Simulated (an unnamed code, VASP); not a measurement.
# Cross-check of MnAs between VASP and the unnamed code, part 2 of 2

Wanted: the spread between two codes on one cell, functional and k mesh.  The cell comes out of the VASP series on this material, whose earlier steps may have relaxed, scaled or displaced it; both programs get it as it stands.

VASP 6.6.1 and the unnamed code.

So far: The starting structure; VASP: relaxation of cell and atoms, PBEsol with D3(BJ).

### Step 3. The unnamed code: relaxation of cell and atoms, PBEsol with D3(BJ)

Level of this step: the unnamed code beside VASP: Kohn-Sham DFT, plane waves, PBEsol with D3(BJ) (unnamed code).

The unnamed code runs on its default PAW (the set named soft_2) files.

The same cell, functional, mesh and smearing now go to the unnamed code, which takes its cutoff from its data sets.

input.yaml

```yaml
crystal:
  lattice:
    - [3.5209655853, 0.0, 0.0]
    - [-1.7604827927, 3.0492456427, 0.0]
    - [0.0, 0.0, 5.2820214469]
  atoms:
    - { symbol: As, position: [0.3333333333, 0.6666666667, 0.25] }
    - { symbol: As, position: [0.6666666667, 0.3333333333, 0.75] }
    - { symbol: Mn, position: [0.0, 0.0, 0.5], spin: 4.0 }
    - { symbol: Mn, position: [0.0, 0.0, 0.0], spin: 4.0 }
hamiltonian:
  xc: pbesol
  pseudopotentials: { kind: paw }
  dispersion: d3bj
magnetization:
  spin_polarized: true
kpoints:
  mp_grid: { grid: [12, 12, 6] }
scf:
  occupations: { method: methfessel_paxton, width: 0.15 }
relax:
  f_tol: 0.01
  max_steps: 60
  cell: { stress_tol: 0.05 }
output:
  forces: true
  stress: true
```

Launch:

```console
$ dft run input.yaml --threads 4 --pin off --max-ram 9216MiB --backend cpu --events-out ev --progress --plain --runs-dir out
```

Numbers of over 12 decimals in the logs are rounded to 6 here.

What it wrote:

```text
Engine: dft, aarch64-unknown-linux-gnu
Pseudopotentials: kind: paw
Pseudopotential: As, paw, valence charge 15, recommended cutoff 420 eV (normal), As.paw
Pseudopotential: Mn, paw, valence charge 15, recommended cutoff 420 eV (normal), Mn.paw
Functional definition: PBEsol
  exchange = pbesol_x
  correlation = pbesol_c
Crystal: 4 atoms, lattice volume = 56.709 Å³
Basis set: ecut = 420 eV, 1103 PW (Γ), exchange–correlation on 48×48×72 points (8 copies of the dense FFT grid, shifted against one another)
Bands: 41, of which v1, the nominal top of the filled ones, is band 30 counted from 1 (29 counted from 0)
Symmetry: 24 space group operations
Space group: P63/mmc (ITA 194), of the structure as read, at distance tolerance 3.8e-5 Å
Magnetic group: BNS 194.263 (UNI 1493), of the structure as read, at distance tolerance 3.8e-5 Å
k-points: 76 of 864
Non-local potential: As, projectors of the file, l = 0: 2, l = 1: 2, l = 2: 3, l = 3: 1
Non-local potential: Mn, projectors of the file, l = 0: 3, l = 1: 2, l = 2: 3, l = 3: 1
PAW form: soft (Blöchl's): semilocal exchange-correlation on the pseudo side does not see the compensation charge
PAW frozen core: As, regenerated for the run's functional, and the local potential with it (the file was generated under x = pbe(κ = 0.804, μ = 0.219515), c = pbe(β = 0.066725))
PAW frozen core: Mn, regenerated for the run's functional, and the local potential with it (the file was generated under x = pbe(κ = 0.804, μ = 0.219515), c = pbe(β = 0.066725))
PAW one-centre angular grid: As, 590 points (default); XC on 64 Gauss nodes
PAW one-centre angular grid: Mn, 590 points (default); XC on 64 Gauss nodes
Initial density: superposition of atomic densities (chi_scale 0.1, normalization cell)
Starting moments: Σ|m| = 8 μB on 2 of 4 sites
Initial wavefunctions: pseudopotential atomic-orbital guess
Functional: x = pbesol(κ = 0.804, μ = 0.123457), c = pbesol(β = 0.046)
iter 1 solved again at ethr=2.04e-3 eV; its pass at ethr=3.10e-3 eV (dr2=1.23e0 eV) is discarded
SCF iter   1: F=—  HF=-17363.846234 eV  |F-HF|=—  |Δ(HF+E_count)|=         —  Δρ=5.50e-2 (↑5.50e-2 ↓2.67e-2)  dr2=1.23e0  dr2_m=6.16e-1  M=6.408 μB ∫|m|=6.965 μB  β_m=0.30  ethr=2.04e-3  ⟨swp⟩=1.0  Hψ=28956  notcnv=0
Mixer restart at iter 1: flushing history
preconditioner: auto → Kerker (q_TF=auto, 2.754 Å⁻¹)  [metal: Δε(μ)=0.015 eV  Ē_g=9.739 eV  σ=0.150 eV  W_gap=0.06  n_scr=22 (ndim 8)  ℏωp=24.2 eV  f_vac=0.000  D(μ)=2.21/eV (n_scr^D=22)]
spin=Collinear: Kerker preconditioning applied to the charge; magnetization (m = ρ↑ − ρ↓) channel mixes plain (no charge-response kernel on spin).
SCF iter   2: F=—  HF=-17363.767043 eV  |F-HF|=—  |Δ(HF+E_count)|=   7.92e-2  Δρ=2.86e-2 (↑2.86e-2 ↓2.78e-2)  dr2=3.13e-1  dr2_m=3.28e-1  M=6.244 μB ∫|m|=6.868 μB  β_m=0.47  ethr=2.04e-3  ⟨swp⟩=2.4  Hψ=8461  notcnv=0
SCF iter   3: F=—  HF=-17364.961279 eV  |F-HF|=—  |Δ(HF+E_count)|=    1.19e0  Δρ=2.92e-2 (↑1.68e-2 ↓2.92e-2)  dr2=3.58e-1  dr2_m=2.36e-1  M=5.850 μB ∫|m|=6.550 μB  β_m=0.74  ethr=5.21e-4  ⟨swp⟩=2.1  Hψ=8582  notcnv=0  defer=386
SCF iter   4: F=—  HF=-17365.791043 eV  |F-HF|=—  |Δ(HF+E_count)|=   8.30e-1  Δρ=2.23e-2 (↑9.45e-3 ↓2.23e-2)  dr2=2.79e-1  dr2_m=1.14e-1  M=5.476 μB ∫|m|=6.140 μB  β_m=0.54  ethr=5.21e-4  ⟨swp⟩=2.0  Hψ=8490  notcnv=0  defer=396
SCF iter   5: F=—  HF=-17366.037004 eV  |F-HF|=—  |Δ(HF+E_count)|=         —  Δρ=3.40e-2 (↑3.40e-2 ↓2.54e-2)  dr2=4.75e-2  dr2_m=4.48e-1  M=4.632 μB ∫|m|=5.140 μB  β_m=0.87  ethr=4.65e-4  ⟨swp⟩=2.0  Hψ=9302  notcnv=0  defer=532
Mixer restart at iter 5: flushing history
SCF iter   6: F=—  HF=-17366.040556 eV  |F-HF|=—  |Δ(HF+E_count)|=   3.55e-3  Δρ=9.22e-3 (↑2.70e-3 ↓9.22e-3)  dr2=3.82e-2  dr2_m=1.54e-2  M=4.574 μB ∫|m|=5.075 μB  β_m=0.93  ethr=7.92e-5  ⟨swp⟩=2.0  Hψ=11538  notcnv=0  defer=554
SCF iter   7: F=—  HF=-17366.062542 eV  |F-HF|=—  |Δ(HF+E_count)|=   2.20e-2  Δρ=1.32e-2 (↑1.32e-2 ↓3.15e-3)  dr2=4.27e-2  dr2_m=3.02e-2  M=4.415 μB ∫|m|=4.891 μB  β_m=0.76  ethr=6.37e-5  ⟨swp⟩=2.1  Hψ=11978  notcnv=0  defer=527
SCF iter   8: F=—  HF=-17366.040534 eV  |F-HF|=—  |Δ(HF+E_count)|=   2.20e-2  Δρ=9.95e-4 (↑5.23e-4 ↓9.95e-4)  dr2=1.27e-3  dr2_m=1.70e-4  M=4.447 μB ∫|m|=4.927 μB  β_m=0.88  ethr=6.37e-5  ⟨swp⟩=2.0  Hψ=12282  notcnv=0  defer=547
SCF iter   9: F=—  HF=-17366.040285 eV  |F-HF|=—  |Δ(HF+E_count)|=   2.49e-4  Δρ=6.40e-4 (↑3.40e-4 ↓6.40e-4)  dr2=3.98e-4  dr2_m=1.71e-5  M=4.434 μB ∫|m|=4.908 μB  β_m=0.94  ethr=2.12e-6  ⟨swp⟩=1.9  Hψ=7742  notcnv=0  defer=546
SCF iter  10: F=—  HF=-17366.040431 eV  |F-HF|=—  |Δ(HF+E_count)|=   1.46e-4  Δρ=2.32e-4 (↑1.91e-4 ↓2.32e-4)  dr2=8.22e-5  dr2_m=4.60e-7  M=4.443 μB ∫|m|=4.919 μB  β_m=0.97  ethr=6.63e-7  ⟨swp⟩=1.8  Hψ=7193  notcnv=0  defer=547
SCF iter  11: F=—  HF=-17366.022021 eV  |F-HF|=—  |Δ(HF+E_count)|=         —  Δρ=6.37e-4 (↑4.73e-4 ↓6.37e-4)  dr2=2.95e-5  dr2_m=1.51e-4  M=4.463 μB ∫|m|=4.937 μB  β_m=0.97  ethr=1.37e-7  ⟨swp⟩=2.0  Hψ=9639  notcnv=0  defer=548
Mixer restart at iter 11: flushing history
iteration 11: the input's own smearing fills from here on; a Gaussian of 0.15 eV has filled iterations ahead of it
SCF iter  12: F=—  HF=-17366.022067 eV  |F-HF|=—  |Δ(HF+E_count)|=   4.55e-5  S|Δr|=    0.00e0  Δρ=4.88e-4 (↑4.88e-4 ↓1.68e-4)  dr2=5.09e-5  dr2_m=5.40e-5  M=4.470 μB ∫|m|=4.945 μB  β_m=0.99  ethr=4.91e-8  ⟨swp⟩=2.0  Hψ=9941  notcnv=0  defer=548
SCF iter  13: F=—  HF=-17366.022112 eV  |F-HF|=—  |Δ(HF+E_count)|=   4.55e-5  S|Δr|=    0.00e0  Δρ=5.25e-4 (↑1.97e-4 ↓5.25e-4)  dr2=2.51e-4  dr2_m=1.75e-5  M=4.477 μB ∫|m|=4.951 μB  β_m=0.88  ethr=4.91e-8  ⟨swp⟩=2.2  Hψ=10428  notcnv=0  defer=548
SCF iter  14: F=—  HF=-17366.022082 eV  |F-HF|=—  |Δ(HF+E_count)|=   3.04e-5  S|Δr|=    0.00e0  Δρ=1.56e-4 (↑1.56e-4 ↓3.84e-5)  dr2=7.96e-6  dr2_m=3.60e-6  M=4.482 μB ∫|m|=4.958 μB  β_m=0.75  ethr=4.91e-8  ⟨swp⟩=2.0  Hψ=10355  notcnv=0  defer=548
SCF iter  15: F=—  HF=-17366.022078 eV  |F-HF|=—  |Δ(HF+E_count)|=   3.47e-6  S|Δr|=    0.00e0  Δρ=2.52e-5 (↑2.52e-5 ↓1.65e-5)  dr2=9.17e-8  dr2_m=1.90e-7  M=4.484 μB ∫|m|=4.960 μB  β_m=0.79  ethr=1.33e-8  ⟨swp⟩=2.0  Hψ=9506  notcnv=0  defer=548
SCF iter  16: F=-17366.022078 eV  HF=-17366.022078 eV  |F-HF|=2.10e-9  |Δ(HF+E_count)|=   4.95e-8  S|Δr|=    0.00e0  Δρ=8.26e-6 (↑4.58e-6 ↓8.26e-6)  dr2=2.38e-8  dr2_m=1.62e-8  M=4.484 μB ∫|m|=4.961 μB  ethr=1.53e-10  ⟨swp⟩=4.2  Hψ=19857  notcnv=0
SCF 1 converged in 16 iterations: F = -17366.022078 eV  dr2 = 2.38e-8
  greatest PAW one-centre occupation: 1.001 electrons in one spin orbital (limit 2), on the Mn atom at site 3 (counted from 0), in its partial waves of l = 1
relax step   1: F+E_penalty+E_count = -17366.02207834 eV  Δ(F+E_penalty+E_count) = +0.000e0 eV  max|allowed force component| = 4.626e-18 eV/Å  Δτ_max = 0.0000 Å  P = -0.350 GPa  Ω = 56.709 Å³  (16 SCF iters, dr2 threshold 1.00e-7 eV, accepted)
[...]
relax step   2: F+E_penalty+E_count = -17366.02227020 eV  Δ(F+E_penalty+E_count) = -1.919e-4 eV  max|allowed force component| = 1.156e-17 eV/Å  Δτ_max = 0.0000 Å  P = -0.188 GPa  Ω = 56.614 Å³  energy of the carried Pulay correction = +2.151e-5 eV  (5 SCF iters, dr2 threshold 3.54e-7 eV, accepted)
[...]
relax step   3: F+E_penalty+E_count = -17366.02237606 eV  Δ(F+E_penalty+E_count) = -1.059e-4 eV  max|allowed force component| = 1.561e-17 eV/Å  Δτ_max = 0.0000 Å  P = +0.002 GPa  Ω = 56.496 Å³  energy of the carried Pulay correction = +4.769e-5 eV  (6 SCF iters, dr2 threshold 1.12e-7 eV, accepted)
[...]
relax step   4: F+E_penalty+E_count = -17366.02232586 eV  Δ(F+E_penalty+E_count) = +5.020e-5 eV  max|allowed force component| = 2.082e-17 eV/Å  Δτ_max = 0.0000 Å  P = +0.001 GPa  Ω = 56.496 Å³  stress off target by 1.48e-2 GPa  SCF on the basis re-selected at this cell (its energy is not comparable with the rows above)  (6 SCF iters)
basis re-selected at this cell: Δ(F+E_penalty+E_count) = +5.020e-5 eV, ΔP = -0.001 GPa vs the last step (what re-selecting the basis moved, of the pressure what is left beyond the Pulay correction that the steps carried, after the strain that the cell walked since its last selection, with what the two solves' SCF thresholds leave and, on support functions, any second-order correction that the steps lacked; it is no m [...]
SCF converged after 6 iterations
Stability not checked: this state was not tested for a lower state beside it, because cold or Methfessel-Paxton smearing, or corrected tetrahedra, fill the levels in a way that the test cannot read (fill_not_monotonic; see scf.lower_state_search)
Magnetization: 4.4336 μB (32.2168 up, 27.7832 down)
Absolute magnetization: 4.9020 μB (∫|ρ↑−ρ↓|, with the PAW one-centre terms)
Spin contamination: 0.1070 ħ² per cell (⟨S²⟩ above its minimum at these occupations)
Per-site moments (μB) at R_I (Å): [(-0.069286, 0.998620), (-0.069286, 0.998620), (2.182977, 0.998620), (2.182977, 0.998620)]
Free energy (F): -17366.022326 eV
Harris-Foulkes:  -17366.022326 eV  (|F-HF|=1.46e-11)
Internal energy: -17366.021744 eV  (E = F + TS)
E sigma→0 (E₀):  -17366.022181 eV
Entropy (-TS):   -0.000581 eV (-0.145 meV/atom)
Fermi energy:    16.406647 eV
--- Per-component energies (eV) ---
  E_band       = -734.921435
  E_kinetic    = 829.682435
  E_local      = -6445.123811  (includes V_loc(G=0)·N_el)
  E_nonlocal   = -845.853505
  E_hartree    = 3161.656532
  E_xc         = -388.060589
  E_vxc        = -455.400745  (∫ρ·V_xc dr)
  E_paw        = -6131.731446  (= ΣΔE_a)
  E_vpaw       = -141.539169  (= ΣTr[D̂ρ^β])
  E_aug_tail   = -0.000003  (compensation charges beyond the density's cutoff)
  E_ewald      = -7547.249273
  E_disp       = -1.614244  (pairwise vdW)
  E_core_change = 2.272158  (= ΣΔE_core)
  E_smearing   = -0.000581  (= −TS)
  E_closure    = 0.000000  (closes the sum)
  Σ components = -17366.022326   (vs F -17366.022326, Δ=0.00e0)
--- Forces (eV/Å), atoms counted from 1 ---
  atom   1  As     0.00000000    -0.00000000     0.00000000
  atom   2  As    -0.00000000     0.00000000     0.00000000
  atom   3  Mn    -0.00000000    -0.00000000     0.00000000
  atom   4  Mn    -0.00000000     0.00000000    -0.00000000
  max |Σ_I F_I| component: 1.05e-29 eV/Å
--- Stress (GPa, compression-positive) ---
       -0.005916       0.000000       0.000000
       -0.000000      -0.005916       0.000000
        0.000000       0.000000       0.014755
  P = ⅓ Tr σ = 0.0010 GPa (0.010 kbar)
--- Relaxed structure (3 steps of the walk, 3 accepted, 1 SCFs on fresh bases) ---
  F+E_penalty+E_count = -17366.02232586 eV   max|allowed force component| = 2.082e-17 eV/Å   (the final SCF, on the basis selected at the relaxed cell)
  cell:  # Å, volume = 56.4964 Å³
    - [3.514707, 2.881623692914917e-11, 0.0]
    - [-1.757353, 3.043825, 0.0]
    - [0.0, 0.0, 5.280948]
  atoms:
    - { symbol: As, position: [0.333333, 0.666667, 0.25] }
    - { symbol: As, position: [0.666667, 0.333333, 0.750000] }
    - { symbol: Mn, position: [0, 0, 0.5] }
    - { symbol: Mn, position: [0, 0, 0] }
```

The job ended after 20 s (4 threads of Arm Neoverse V1, shared host; peak memory 0.57 GiB).

### Step 4. Differences

Known differences besides the PAW data sets themselves: both relaxations stop at a tolerance, which leaves soft axes loose, and VASP keeps its plane-wave basis; the data sets hold 60 valence electrons in the unnamed code (default PAW (the set named soft_2) files) and 36 in VASP; the cutoff is 420 eV in the unnamed code and 450 eV in VASP; the unnamed code makes its cores anew for this functional, VASP keeps those of its PBE data sets; the unnamed code adds a Pulay correction to the stress that steers its cell, VASP none; site moments are counted in spheres of each program's own size. Total energies have different zeros and are not compared.

Compared:

```tsv
quantity	unnamed code	VASP	difference
volume (Å³)	56.50	56.51	-0.02 %
edge a after relaxation, in the typed setting (Å)	3.515	3.514	+0.02 %
edge c after relaxation, in the typed setting (Å)	5.281	5.284	-0.05 %
total moment (μB)	4.43	4.41	+0.02
moment on Mn4 (μB)	2.18	2.25	-0.07
moment on Mn3 (μB)	2.18	2.25	-0.07
moment on As2 (μB)	-0.07	-0.08	+0.01
moment on As1 (μB)	-0.07	-0.08	+0.01
```

The walks stopped with 0.00 GPa left in the unnamed code and -0.05 GPa in VASP; each walk ends within a tolerance, so the volume difference is uncertain by about these residues over the bulk modulus, most in soft cells.

### Step 5. VASP: relaxation of cell and atoms, r2SCAN

The relaxed volume is the usual yardstick between codes: its relative difference is about their pressure difference at one cell divided by the bulk modulus. The cell compared in this pair holds 70.39 Å³, against 56.71 Å³ for the pair before.

INCAR

```
SYSTEM = MnAs
PREC = Accurate
ENCUT = 450
EDIFF = 1E-06
NELM = 100
ISMEAR = 1
SIGMA = 0.15
LREAL = .FALSE.
ALGO = Normal
METAGGA = R2SCAN
LASPH = .TRUE.
NBANDS = 31
ISPIN = 2
MAGMOM = 0 0 4 4
LMAXMIX = 4
LORBIT = 11
LWAVE = .FALSE.
LCHARG = .FALSE.
KPAR = 8
IBRION = 2
NSW = 50
ISIF = 3
EDIFFG = -0.006
```

POSCAR

```
MnAs
1.0
    3.7558239686      0.0000000000      0.0000000000
   -1.8779119843      3.2526389689      0.0000000000
    0.0000000000      0.0000000000      5.7618927829
As Mn
2 2
Direct
    0.3333333333      0.6666666667      0.2500000000
    0.6666666667      0.3333333333      0.7500000000
    0.0000000000      0.0000000000      0.5000000000
    0.0000000000      0.0000000000      0.0000000000
```

KPOINTS

```
Automatic mesh
0
Gamma
12 12 6
0 0 0
```

The projector-augmented-wave data sets are As and Mn_pv (PBE family, release 64).

Launch:

```console
$ mpirun -np 8 vasp_std
```

What it wrote:

```text
[banner, memory and clock lines left out]
running    8 mpi-ranks, on    1 nodes
[...]
[... a notice as in an earlier step ...]

 [... a notice as in an earlier step ...]

 LDA part: xc-table for (None), standard interpolation
 POSCAR, INCAR and KPOINTS ok, starting setup
[...]
entering main loop
       N       E                     dE             d eps       ncg     rms          rms(c)
DAV:   1     0.297798580288E+03    0.29780E+03   -0.18539E+04 10056   0.116E+03
DAV:   2    -0.497267767264E+02   -0.34753E+03   -0.33037E+03  9683   0.354E+02
DAV:   3    -0.688815079918E+02   -0.19155E+02   -0.18799E+02 11228   0.917E+01
DAV:   4    -0.691934882852E+02   -0.31198E+00   -0.31162E+00 10089   0.116E+01
[...]
DAV:  16    -0.608624483756E+02    0.12636E-05   -0.13103E-06  6408   0.819E-03    0.345E-03
DAV:  17    -0.608624516238E+02   -0.32483E-05   -0.32990E-07  4929   0.334E-03    0.114E-03
DAV:  18    -0.608624521243E+02   -0.50048E-06   -0.74828E-08  4936   0.175E-03
   1 F= -.60862452E+02 E0= -.60862216E+02  d E =-.608625E+02  mag=     7.4322
[... from here on, the cycles between the ionic steps are left out ...]
   2 F= -.60864794E+02 E0= -.60864271E+02  d E =-.234219E-02  mag=     7.3609
   3 F= -.60864821E+02 E0= -.60864286E+02  d E =-.236883E-02  mag=     7.3558
   4 F= -.60864825E+02 E0= -.60864286E+02  d E =-.237324E-02  mag=     7.3536
   5 F= -.60864959E+02 E0= -.60864425E+02  d E =-.133263E-03  mag=     7.3509
   6 F= -.60865026E+02 E0= -.60864500E+02  d E =-.200987E-03  mag=     7.3471
[...]
reached required accuracy - stopping structural energy minimisation
```

Hardware: 8 MPI ranks of Intel Xeon 6975P-C (Granite Rapids), shared host.

OUTCAR, selected parts (step 5):

```text
  Total       -0.0027439     -0.0027439     -0.0019367      0.0000000      0.0000000      0.0000000
  in kB       -0.0632649     -0.0632649     -0.0446551      0.0000000      0.0000000      0.0000000
  external PRESSURE =      -0.0570616 kB  Pullay stress =       0.0000000 kB

 POSITION                                       TOTAL-FORCE (eV/Angst)
 -----------------------------------------------------------------------------------
     -0.00000      2.16360      1.42838        -0.000000      0.000000     -0.000000
      1.87373      1.08180      4.28514         0.000000      0.000000      0.000000
     -1.87373      3.24539      2.85676        -0.000000     -0.000000      0.000000
     -1.87373      3.24539      0.00000        -0.000000      0.000000      0.000000
 -----------------------------------------------------------------------------------
    total drift:                               -0.000000      0.000000     -0.000000

  FREE ENERGIE OF THE ION-ELECTRON SYSTEM (eV)
  ---------------------------------------------------
  free  energy   TOTEN  =       -60.8650263499 eV

  energy  without entropy=      -60.8634465074  energy(sigma->0) =      -60.86449974

 magnetization (x)
# of ion       s       p       d       tot
------------------------------------------
    1        0.020  -0.195   0.009  -0.166
    2        0.020  -0.195   0.009  -0.166
    3        0.043   0.034   3.702   3.779
    4        0.043   0.034   3.702   3.779
--------------------------------------------------
tot          0.126  -0.321   7.421   7.226

[... 2 parts as in an earlier step ...]

[... 2 further parts left out ...]
[key lines of the parts left out:]
E-fermi :   6.6717
```

### Step 6. The unnamed code: relaxation of cell and atoms, r2SCAN

The same cell, functional, mesh and smearing now go to the unnamed code, which takes its cutoff from its data sets.

input.yaml, the sections that differ from step 3:

```yaml
crystal:
  lattice:
    - [3.7558239686, 0.0, 0.0]
    - [-1.8779119843, 3.2526389689, 0.0]
    - [0.0, 0.0, 5.7618927829]
  atoms:
    - { symbol: As, position: [0.3333333333, 0.6666666667, 0.25] }
    - { symbol: As, position: [0.6666666667, 0.3333333333, 0.75] }
    - { symbol: Mn, position: [0.0, 0.0, 0.5], spin: 4.0 }
    - { symbol: Mn, position: [0.0, 0.0, 0.0], spin: 4.0 }
hamiltonian:
  xc: r2scan
  pseudopotentials: { kind: paw }
output:
  forces: true
  stress: true
  write_density: true
  write_potential: true
  elf: true
  volumetric_format: npy
# magnetization, kpoints, scf, relax: as in step 3
```

Launch:

```console
$ dft run input.yaml --threads 4 --pin off --max-ram 9216MiB --backend cpu --events-out ev --progress --plain --runs-dir out
```

What it wrote:

```text
[...]
Crystal: 4 atoms, lattice volume = 70.389 Å³
Basis set: ecut = 500 eV, 1785 PW (Γ), exchange–correlation on 120×120×180 points (64 copies of the dense FFT grid, shifted against one another)
Bands: 41, of which v1, the nominal top of the filled ones, is band 30 counted from 1 (29 counted from 0)
Symmetry: 24 space group operations
[...]
--- Relaxed structure (3 steps of the walk, 3 accepted, 1 SCFs on fresh bases) ---
[...]
cell:  # Å, volume = 69.5554 Å³
    - [3.747382, 0.0, 0.0]
    - [-1.873691, 3.245328, 0.0]
    - [0.0, 0.0, 5.719320]
  atoms:
    - { symbol: As, position: [0.333333, 0.666667, 0.25] }
    - { symbol: As, position: [0.666667, 0.333333, 0.75] }
    - { symbol: Mn, position: [0, 0, 0.5] }
    - { symbol: Mn, position: [0, 0, 0.0] }
[key lines of the parts left out:]
SCF converged after 10 iterations
Magnetization: 7.3480 μB (33.6740 up, 26.3260 down)
Free energy (F): -17538.946467 eV
Fermi energy:    12.965449 eV
P = ⅓ Tr σ = -0.0103 GPa (-0.103 kbar)
```

Wall time 69 s (4 threads); peak memory 0.91 GiB.

### Step 7. Side by side

What differs besides the data sets and the points named for the pairs above, as far as they apply: VASP keeps PBE cores, the unnamed code makes them for the functional; the cutoff is 500 eV in the unnamed code and 450 eV in VASP. Total energies have different zeros and are not compared.

The two programs side by side:

```tsv
quantity	unnamed code	VASP	difference
volume (Å³)	69.56	69.49	+0.10 %
edge a after relaxation, in the typed setting (Å)	3.747	3.748	+0.00 %
edge c after relaxation, in the typed setting (Å)	5.719	5.713	+0.10 %
total moment (μB)	7.35	7.35	0.00
moment on Mn4 (μB)	3.74	3.78	-0.04
moment on Mn3 (μB)	3.74	3.78	-0.04
moment on As2 (μB)	-0.17	-0.17	0.00
moment on As1 (μB)	-0.17	-0.17	0.00
```

The walks stopped with -0.01 GPa left in the unnamed code and -0.01 GPa in VASP; each walk ends within a tolerance, so the volume difference is uncertain by about these residues over the bulk modulus, most in soft cells.

### Step 8. Outcome

```
difference in edge c after relaxation, in the typed setting (relaxation of cell and atoms, PBEsol with D3(BJ)) : -0.055 %
difference in edge c after relaxation, in the typed setting (relaxation of cell and atoms, r2SCAN)             : 0.10 %
```

What this shows: The difference in edge c after relaxation, in the typed setting is 0.10 % (relaxation of cell and atoms, r2SCAN), within the 1.2 % picked in this series as the mark of a large difference, as far as the stopping tolerances let one tell. How closely two codes agree says nothing of how well the functional describes the real material.

[Lines on the potential files, build, host, timing and source positions are cut from VASP's logs without a mark.]

[Logs are printed without paths, hosts, clocks, repeated set-up lines and the standing remarks that a program may print on its own settings, such as how far it seeks lower states.]

[Hosts, paths, dates, database ids (printed as entryN), source tags and the programs' standing remarks are cut or masked in the printed files.]
